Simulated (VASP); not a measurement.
# YAl2 (Fd-3m) in VASP: single point with LDA

Aim: the single point of YAl2 with LDA.

Program: VASP 6.6.1. These are calculated values, not measurements. Logs are shortened: lines on timing, memory, paths and dates and some standing lists are left out, and cuts for length are marked.

### Step 1. The cell of the first run

It takes space group Fd-3m (No. 227, cubic). The conventional cell has a = 7.849 Å, b = 7.849 Å, c = 7.849 Å, α = 90.00°, β = 90.00°, γ = 90.00°. Within 4.3 Å of Y (site symmetry -43m) lie 12 Al at 3.25 Å and 4 Y at 3.40 Å. Al (site symmetry -3m) has 6 Al at 2.77 Å and 6 Y at 3.25 Å within 3.7 Å.

### Step 2. Single point, LDA

POSCAR

```
YAl2
1.0
    0.0000000000      3.9244367451      3.9244367451
    3.9244367451      0.0000000000      3.9244367451
    3.9244367451      3.9244367451      0.0000000000
Y Al
2 4
Direct
    0.0000000000      0.0000000000      0.0000000000
    0.2500000000      0.2500000000      0.2500000000
    0.6250000000      0.6250000000      0.6250000000
    0.1250000000      0.6250000000      0.6250000000
    0.6250000000      0.6250000000      0.1250000000
    0.6250000000      0.1250000000      0.6250000000
```

INCAR.step1

```
ALGO = Normal
EDIFF = 1E-6
ENCUT = 520
GGA = CA
ISIF = 2
ISMEAR = -1
LASPH = T
LCHARG = T
LMAXMIX = 4
LREAL = F
LWAVE = F
NBANDS = 26
NELM = 80
PREC = Accurate
SIGMA = 0.05
```

KPOINTS.step1

```
k-points
0
Gamma
  10 10 10
```

INCAR.step2

```
ALGO = Normal
EDIFF = 1E-6
ENCUT = 520
GGA = CA
ICHARG = 11
ISIF = 2
ISMEAR = -5
LASPH = T
LCHARG = F
LMAXMIX = 4
LORBIT = 11
LREAL = F
LWAVE = F
NEDOS = 2001
NELM = 80
PREC = Accurate
SIGMA = 0.05
```

KPOINTS.step2

```
k-points
0
Gamma
  15 15 15
```

Potentials or basis: VASP PAW LDA potentials, release 64 (Y_sv, Al).

Run with:

```sh
$ cat potpaw_LDA.64/Y_sv/POTCAR potpaw_LDA.64/Al/POTCAR > POTCAR
$ cp INCAR.step1 INCAR
$ cp KPOINTS.step1 KPOINTS
$ mpirun -np 1 vasp_std > vasp.out
$ cp INCAR.step2 INCAR
$ cp KPOINTS.step2 KPOINTS
$ mpirun -np 1 vasp_std > vasp.out
```

OUTCAR:

```text
EDIFF = 1E-6
   ENCUT = 520
   GGA = CA
   ICHARG = 11
   ISIF = 2
   ISMEAR = -5
   LASPH = T
   LORBIT = 11
   LREAL = F
   NELM = 80
   PREC = Accurate

 ion  position               nearest neighbor table
   1  0.000  0.000  0.000-   3 3.25   5 3.25   3 3.25   5 3.25   4 3.25   6 3.25   4 3.25   6 3.25
                             6 3.25   3 3.25   5 3.25   4 3.25   2 3.40   2 3.40   2 3.40   2 3.40
   2  0.250  0.250  0.250-   4 3.25   6 3.25   4 3.25   6 3.25   3 3.25   5 3.25   3 3.25   5 3.25
                             3 3.25   5 3.25   4 3.25   6 3.25   1 3.40   1 3.40   1 3.40   1 3.40
   3  0.625  0.625  0.625-   4 2.77   5 2.77   6 2.77   5 2.77   6 2.77   4 2.77   1 3.25   2 3.25
                             1 3.25   2 3.25   1 3.25   2 3.25
   4  0.125  0.625  0.625-   3 2.77   5 2.77   6 2.77   3 2.77   5 2.77   6 2.77   2 3.25   2 3.25
                             1 3.25   1 3.25   2 3.25   1 3.25
   5  0.625  0.625  0.125-   3 2.77   3 2.77   4 2.77   6 2.77   6 2.77   4 2.77   1 3.25   2 3.25
                             1 3.25   2 3.25   1 3.25   2 3.25
   6  0.625  0.125  0.625-   3 2.77   5 2.77   3 2.77   4 2.77   5 2.77   4 2.77   2 3.25   2 3.25
                             1 3.25   1 3.25   1 3.25   2 3.25

  LATTYP: Found a face centered cubic cell.
 ALAT       =     7.8488734902

  Lattice vectors:

 A1 = (   0.0000000000,   3.9244367451,   3.9244367451)
 A2 = (   3.9244367451,   0.0000000000,   3.9244367451)
 A3 = (   3.9244367451,   3.9244367451,   0.0000000000)

Analysis of symmetry for initial positions (statically):
=====================================================================
 Subroutine PRICEL returns:
 Original cell was already a primitive cell.

 Routine SETGRP: Setting up the symmetry group for a
 face centered cubic supercell.

 Subroutine GETGRP returns: Found 48 space group operations
 (whereof 24 operations were pure point group operations)
 out of a pool of 48 trial point group operations.

The static configuration has the point symmetry T_d .
 The point group associated with its full space group is O_h .

Analysis of symmetry for dynamics (positions and initial velocities):
=====================================================================
 Subroutine PRICEL returns:
 Original cell was already a primitive cell.

 Routine SETGRP: Setting up the symmetry group for a
 face centered cubic supercell.

 Subroutine GETGRP returns: Found 48 space group operations
 (whereof 24 operations were pure point group operations)
 out of a pool of 48 trial point group operations.

The dynamic configuration has the point symmetry T_d .
 The point group associated with its full space group is O_h .

 Subroutine INISYM returns: Found 48 space group operations
 (whereof 24 operations are pure point group operations),
 and found     1 'primitive' translations

----------------------------------------------------------------------------------------

                                     Primitive cell

  volume of cell :     120.8821

  direct lattice vectors                    reciprocal lattice vectors
     0.000000000  3.924436745  3.924436745    -0.127406818  0.127406818  0.127406818
     3.924436745  0.000000000  3.924436745     0.127406818 -0.127406818  0.127406818
     3.924436745  3.924436745  0.000000000     0.127406818  0.127406818 -0.127406818

  length of vectors
     5.549991670  5.549991670  5.549991670     0.220675083  0.220675083  0.220675083

  position of ions in fractional coordinates (direct lattice)
     0.000000000  0.000000000  0.000000000
     0.250000000  0.250000000  0.250000000
     0.625000000  0.625000000  0.625000000
     0.125000000  0.625000000  0.625000000
     0.625000000  0.625000000  0.125000000
     0.625000000  0.125000000  0.625000000

  ion indices of the primitive-cell ions
   primitive index   ion index
                 1           1
                 2           2
                 3           3
                 4           4
                 5           5
                 6           6

----------------------------------------------------------------------------------------

 KPOINTS: k-points

Automatic generation of k-mesh.
 Grid dimensions read from file:
 generate k-points for:   15   15   15

 Generating k-lattice:

  Cartesian coordinates                     Fractional coordinates (reciprocal lattice)
    -0.008493788  0.008493788  0.008493788     0.066666667  0.000000000  0.000000000
     0.008493788 -0.008493788  0.008493788     0.000000000  0.066666667  0.000000000
     0.008493788  0.008493788 -0.008493788     0.000000000  0.000000000  0.066666667

  Length of vectors
     0.014711672  0.014711672  0.014711672

  Shift w.r.t. Gamma in fractional coordinates (k-lattice)
     0.000000000  0.000000000  0.000000000

 TETIRR: Found    484 inequivalent tetrahedra from    20250

 Subroutine IBZKPT returns following result:
 ===========================================

 Found    120 irreducible k-points:

 Following reciprocal coordinates:
            Coordinates               Weight
  0.000000  0.000000  0.000000      1.000000
  0.066667  0.000000  0.000000      8.000000
  0.133333  0.000000  0.000000      8.000000
  0.200000  0.000000  0.000000      8.000000
  0.266667  0.000000  0.000000      8.000000
  0.333333  0.000000  0.000000      8.000000
[... 16 lines left out ...]
  0.133333  0.133333  0.000000      6.000000
  0.200000  0.133333  0.000000     24.000000
 [... further k-points ...]
   k-points           NKPTS =    120   k-points in BZ     NKDIM =    120   number of bands    NBANDS=     21
   number of dos      NEDOS =   2001   number of ions     NIONS =      6
   total plane-waves  NPLWV =  74088
   dimension x,y,z NGX =    42 NGY =   42 NGZ =   42
   dimension x,y,z NGXF=    84 NGYF=   84 NGZF=   84
   ions per type =               2   4
   NGX,Y,Z   is equivalent  to a cutoff of  12.58, 12.58, 12.58 a.u.
   NGXF,Y,Z  is equivalent  to a cutoff of  25.16, 25.16, 25.16 a.u.
 SYSTEM =  unknown system
   PREC   = accura    normal or accurate (medium, high low for compatibility)
   ISTART =      0    job   : 0-new  1-cont  2-samecut
   ICHARG =     11    charge: 1-file 2-atom 10-const
   ISPIN  =      1    spin polarized calculation?
   LNONCOLLINEAR =      F non collinear calculations
   LSORBIT =      F    spin-orbit coupling
   LASPH  =      T    aspherical Exc in radial PAW
   ENCUT  =  520.0 eV  38.22 Ry    6.18 a.u.  10.32 10.32 10.32*2*pi/ulx,y,z
   NELM   =     80;   NELMIN=  2; NELMDL=  0     # of ELM steps
   EDIFF  = 0.1E-05   stopping-criterion for ELM
   LREAL  =      F    real-space projection
   EDIFFG = 0.1E-04   stopping-criterion for IOM
   NSW    =      0    number of steps for IOM
   IBRION =     -1    ionic relax: 0-MD 1-quasi-New 2-CG
   NFREE  =      0    steps in history (QN), initial steepest desc. (CG)
   ISIF   =      2    stress and relaxation
   ISYM   =      2    0-nonsym 1-usesym 2-fastsym
   POTIM  = 0.5000    time-step for ionic-motion
   TEBEG  =    0.0;   TEEND  =   0.0 temperature during run
   PSTRESS=    0.0 pullay stress
   NELECT =      34.0000    total number of electrons
   NUPDOWN=      -1.0000    fix difference up-down
   EMIN   =  10.00;   EMAX   =-10.00  energy-range for DOS
   EFERMI =   0.00;   METHOD = LEGACY
   ISMEAR =    -5;   SIGMA  =   0.05  broadening in eV -4-tet -1-fermi 0-gaus
   EFERMI_NEDOS =   21; number of points for ismear=-14 and -15
   IALGO  =     38    algorithm
   IMIX   =      4    mixing-type and parameters
     AMIX     =   0.40;   BMIX     =  1.00
     AMIX_MAG =   1.60;   BMIX_MAG =  1.00
  volume/ion in A,a.u.               =      20.15       135.96
  Fermi-wavevector in a.u.,A,eV,Ry     =   1.072623  2.026964 15.653779  1.150520
  Thomas-Fermi vector in A             =   2.208399
   LORBIT       =     11    0 simple, 1 ext, 2 COOP (PROOUT), +10 PAW based schemes
   GGA     = CA    functional components
   LHFCALC =     F    Hartree Fock is set to
   AEXX    =    0.0000 exact exchange contribution
   IVDW    =     0    specifies the selected vdW correction
   LEPSILON=     F    determine dielectric tensor
   LRPA    =     F    only Hartree local field effects (RPA)
 non-spin polarized calculation
 Fermi weights with tetrahedron method with Bloechl corrections
  energy-cutoff  :      520.00
  volume of cell :      120.88
 maximum number of plane-waves:      3287
 NGX is ok and might be reduce to    42

 number of electron      33.9999999 magnetization

 Free energy of the ion-electron system (eV)
  ---------------------------------------------------
  ext. energy  EPLUGINS =         0.00000000
  ---------------------------------------------------
  free energy    TOTEN  =       -33.97781779 eV

  energy without entropy =      -33.97781779  energy(sigma->0) =      -33.97781779

 E-fermi :   5.7211     XC(G=0): -10.3678

 val. band max:        5.7660579563   @ k =   0.4000   0.4000   0.0000
 cond. band min:       5.7224903897   @ k =  -0.4000   0.3333   0.0000
 fundamental gap:     -0.0435675666
 Fermi energy:         5.7210513279

 k-point     1 :       0.0000    0.0000    0.0000
  band No.  band energies     occupation
      1     -36.3109      2.00000
      2     -36.2226      2.00000
      3     -16.5811      2.00000
      4     -16.5811      2.00000
      5     -16.5811      2.00000
      6     -16.3250      2.00000
[... 13 lines left out ...]
     20       8.2969      0.00000
     21       8.2969      0.00000

 k-point     2 :       0.0667    0.0000    0.0000
  band No.  band energies     occupation
      1     -36.3101      2.00000
      2     -36.2233      2.00000
      3     -16.5827      2.00000
      4     -16.5827      2.00000
      5     -16.5814      2.00000
      6     -16.3252      2.00000
[... 13 lines left out ...]
     20       8.2079      0.00000
     21       8.2937      0.00000

 k-point     3 :       0.1333    0.0000    0.0000
  band No.  band energies     occupation
      1     -36.3080      2.00000
      2     -36.2254      2.00000
      3     -16.5872      2.00000
      4     -16.5872      2.00000
      5     -16.5825      2.00000
      6     -16.3260      2.00000
[... 13 lines left out ...]
     20       7.9290      0.00000
     21       8.2901      0.00000

 k-point     4 :       0.2000    0.0000    0.0000
  band No.  band energies     occupation
      1     -36.3047      2.00000
      2     -36.2288      2.00000
      3     -16.5935      2.00000
      4     -16.5935      2.00000
      5     -16.5843      2.00000
      6     -16.3268      2.00000
[... 13 lines left out ...]
     20       7.6634      0.00000
     21       8.3035      0.00000

 k-point     5 :       0.2667    0.0000    0.0000
  band No.  band energies     occupation
      1     -36.3005      2.00000
      2     -36.2330      2.00000
      3     -16.6004      2.00000
      4     -16.6004      2.00000
      5     -16.5867      2.00000
      6     -16.3273      2.00000
[... 13 lines left out ...]
     20       7.9636      0.00000
     21       8.3632      0.00000
[... 382 lines left out ...]
     20       7.7837      0.00000
     21       8.2607      0.00000

 k-point    22 :      -0.0667    0.0667    0.0000
  band No.  band energies     occupation
      1     -36.3090      2.00000
      2     -36.2245      2.00000
      3     -16.5883      2.00000
      4     -16.5839      2.00000
      5     -16.5802      2.00000
      6     -16.3273      2.00000
[... 13 lines left out ...]
     20       8.0801      0.00000
     21       8.2498      0.00000

 k-point    23 :       0.1333    0.1333    0.0000
  band No.  band energies     occupation
      1     -36.3071      2.00000
      2     -36.2264      2.00000
      3     -16.5945      2.00000
      4     -16.5945      2.00000
      5     -16.5708      2.00000
      6     -16.3380      2.00000
[... 13 lines left out ...]
     20       8.0843      0.00000
     21       8.1850      0.00000

 k-point    24 :       0.2000    0.1333    0.0000
  band No.  band energies     occupation
      1     -36.3045      2.00000
      2     -36.2290      2.00000
      3     -16.6013      2.00000
      4     -16.6011      2.00000
      5     -16.5665      2.00000
      6     -16.3437      2.00000
[... 13 lines left out ...]
     20       7.8677      0.00000
     21       8.1367      0.00000

 [... further k-points ...]

------------------------ aborting loop because EDIFF is reached ----------------------------------------

  FORCE on cell =-STRESS in cart. coord.  units (eV):
  Direction    XX          YY          ZZ          XY          YZ          ZX
  --------------------------------------------------------------------------------------
  -------------------------------------------------------------------------------------
  Total       -2.6565746     -2.6565746     -2.6565746      0.0000000      0.0000000     -0.0000000
  in kB      -35.2103714    -35.2103714    -35.2103714      0.0000000      0.0000000     -0.0000000
  external PRESSURE =     -35.2103714 kB  Pullay stress =       0.0000000 kB

 VOLUME and BASIS-vectors are now :
 -----------------------------------------------------------------------------
  energy-cutoff  :      520.00
  volume of cell :      120.88
      direct lattice vectors                 reciprocal lattice vectors
     0.000000000  3.924436745  3.924436745    -0.127406818  0.127406818  0.127406818
     3.924436745  0.000000000  3.924436745     0.127406818 -0.127406818  0.127406818
     3.924436745  3.924436745  0.000000000     0.127406818  0.127406818 -0.127406818

 POSITION                                       TOTAL-FORCE (eV/Angst)
 -----------------------------------------------------------------------------------
      0.00000      0.00000      0.00000        -0.000000     -0.000000     -0.000000
      1.96222      1.96222      1.96222         0.000000      0.000000      0.000000
      4.90555      4.90555      4.90555         0.000000     -0.000000     -0.000000
      4.90555      2.94333      2.94333         0.000000     -0.000000     -0.000000
      2.94333      2.94333      4.90555         0.000000     -0.000000     -0.000000
      2.94333      4.90555      2.94333         0.000000     -0.000000     -0.000000
 -----------------------------------------------------------------------------------
    total drift:                               -0.000000     -0.000000      0.000000

  FREE ENERGIE OF THE ION-ELECTRON SYSTEM (eV)
  ---------------------------------------------------
  free  energy   TOTEN  =       -33.9778177893 eV

  energy  without entropy=      -33.9778177893  energy(sigma->0) =      -33.97781779

 total charge

# of ion       s       p       d       f       tot
--------------------------------------------------
    1        2.201   6.336   1.091   0.020   9.649
    2        2.201   6.336   1.091   0.020   9.649
    3        0.422   0.393   0.000   0.000   0.815
    4        0.422   0.393   0.000   0.000   0.815
    5        0.422   0.393   0.000   0.000   0.815
    6        0.422   0.393   0.000   0.000   0.815
--------------------------------------------------
tot          6.091  14.243   2.182   0.041  22.558
```

Wall time 4.1 min (1 thread of Intel Xeon 6975P-C (Granite Rapids), shared host); peak memory 0.42 GiB.

What came out:

| Property | Result |
| --- | --- |
| Valence electrons inside the program's atomic spheres | Y 9.65; Al 0.81 |

Levels at points of the mesh, in eV from the Fermi level:
| k point | band 14 | band 15 | band 16 | band 17 | band 18 | band 19 | band 20 | band 21 |
| --- | --- | --- | --- | --- | --- | --- | --- | --- |
| (0.00, 0.00, 0.00) | -2.27 | -2.27 | -2.27 | -1.96 | -1.96 | 0.65 | 2.58 | 2.58 |
